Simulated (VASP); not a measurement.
Set up this calculation in VASP 6.6.1, as the native input.

| Item | Value |
| --- | --- |
| Task | single point |
| Functional | r2SCAN |
| Potentials or basis | VASP PAW PBE potentials, release 64 (Mo_sv, Rh_pv) |
| Cutoff | 520 eV |
| k mesh | 18 × 18 × 10 |
| Occupations | gaussian, width 0.1 eV |
| Spin | no spin polarisation |
| Dipole correction | no |
| Further INCAR settings | ALGO = Normal; EDIFF = 1e-06; NBANDS = 22 |

The system is MoRh.

```xyz
2
Lattice="2.7885 0.0000 0.0000 -1.3943 2.4149 0.0000 0.0000 0.0000 4.4454" Properties=species:S:1:pos:R:3 pbc="T T T"
Mo    0.0000    0.0000    2.2227
Rh    0.0000    1.6099    0.0000
```

This cell differs from its parent crystal: volume scaled by 1.03, then relaxed in part.

One way to write it, as run:

POSCAR

```
MoRh
1.0
    2.7885132320      0.0000000000      0.0000000000
   -1.3942566160      2.4149232977      0.0000000000
    0.0000000000      0.0000000000      4.4453879468
Mo Rh
1 1
Direct
    0.0000000000      0.0000000000      0.5000000000
    0.3333333333      0.6666666667      0.0000000000
```

INCAR.step1

```
SYSTEM = MoRh
PREC     = Accurate       ! precision mode
ENCUT    = 520            ! plane-wave cutoff, eV
ISMEAR   = 0              ! smearing method
SIGMA    = 0.1            ! smearing width, eV
LREAL    = .False.        ! projectors in reciprocal space
LASPH    = .True.         ! aspherical terms in the spheres
NELM     = 100            ! most SCF steps
NBANDS   = 22             ! bands
GGA      = PE             ! functional
ALGO     = Normal         ! electronic algorithm
EDIFF    = 1E-4           ! SCF threshold, eV
LWAVE    = .True.         ! write WAVECAR
LCHARG   = .False.        ! write CHGCAR
```

INCAR.step2

```
SYSTEM = MoRh
PREC     = Accurate       ! precision mode
ENCUT    = 520            ! plane-wave cutoff, eV
EDIFF    = 1E-6           ! SCF threshold, eV
ISMEAR   = 0              ! smearing method
SIGMA    = 0.1            ! smearing width, eV
LREAL    = .False.        ! projectors in reciprocal space
LASPH    = .True.         ! aspherical terms in the spheres
NELM     = 100            ! most SCF steps
ALGO     = Normal         ! electronic algorithm
ISIF     = 2              ! what is computed and relaxed
LWAVE    = .False.        ! write WAVECAR
LCHARG   = .False.        ! write CHGCAR
METAGGA  = R2SCAN         ! meta-GGA
LMIXTAU  = .True.       
NBANDS   = 22             ! bands
ISTART   = 1
```

KPOINTS

```
Automatic mesh
0
Gamma
  18 18 10
  0 0 0
```

Potentials or basis: VASP PAW PBE potentials, release 64 (Mo_sv, Rh_pv).

Command:

```sh
$ cat potpaw_PBE.64/Mo_sv/POTCAR potpaw_PBE.64/Rh_pv/POTCAR > POTCAR
$ cp INCAR.step1 INCAR
$ mpirun -np 1 vasp_std > vasp.out
$ cp INCAR.step2 INCAR
$ mpirun -np 1 vasp_std > vasp.out
```

Results of the run:

- Pressure: -6.7 GPa

Caveat: the PAW data sets were made with another functional, which shifts forces and pressure a little.

Run time: 4.6 min on 1 thread of Intel(R) Xeon(R) Platinum 8259CL CPU @ 2.50GHz (Skylake/Cascade Lake) (shared host), peak memory 0.27 GiB.
